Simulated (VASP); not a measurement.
Here is a VASP 6.6.1 calculation.

File INCAR:

```
ALGO = Normal ; EDIFF = 1E-6
ENCUT = 500 ; GGA = PS
GGA_COMPAT = F ; ISIF = 2
ISMEAR = 0 ; LASPH = T
LCHARG = F ; LREAL = F
LWAVE = F ; NBANDS = 42
NELM = 120 ; PREC = Accurate
SIGMA = 0.1
```

Contents of KPOINTS:

```
k-points
0
Gamma
  8 8 8
```

The input POSCAR:

```
Hf2Ga
1.0
   -3.1601732588      3.1601732588      2.5259781482
    3.1601732588     -3.1601732588      2.5259781482
    3.1601732588      3.1601732588     -2.5259781482
Hf Ga
4 2
Direct
    0.1528199676      0.6528199676      0.8056399352
    0.6528199676      0.8471800324      0.5000000000
    0.8471800324      0.3471800324      0.1943600648
    0.3471800324      0.1528199676      0.5000000000
    0.7500000000      0.7500000000      0.0000000000
    0.2500000000      0.2500000000      0.0000000000
```

Potentials or basis: VASP PAW PBE potentials, release 64 (Hf_pv, Ga_d).

Launch:

```bash
$ cat potpaw_PBE.64/Hf_pv/POTCAR potpaw_PBE.64/Ga_d/POTCAR > POTCAR
$ mpirun -np 1 vasp_std > vasp.out
```

(1) Predict the pressure.

(2) Estimate the largest force.

(3) Estimate the band gap on the k mesh.

## Answers

(1) 20.3 GPa.

(2) 0.009 eV/Å.

(3) zero (bands 33 and 34 overlap by 0.90 eV).

Caveat: the cell stands under pressure; the PAW data sets were made with another functional, which shifts forces and pressure a little; spin-orbit coupling is left out, which moves the levels of the heavy elements.

Time and hardware: a run of the PBEsol single point behind this (6 atoms in its input) needed 3.3 min on one MPI rank of Intel Xeon Platinum 8259CL (Skylake/Cascade Lake). The host was shared, so the time is rough.
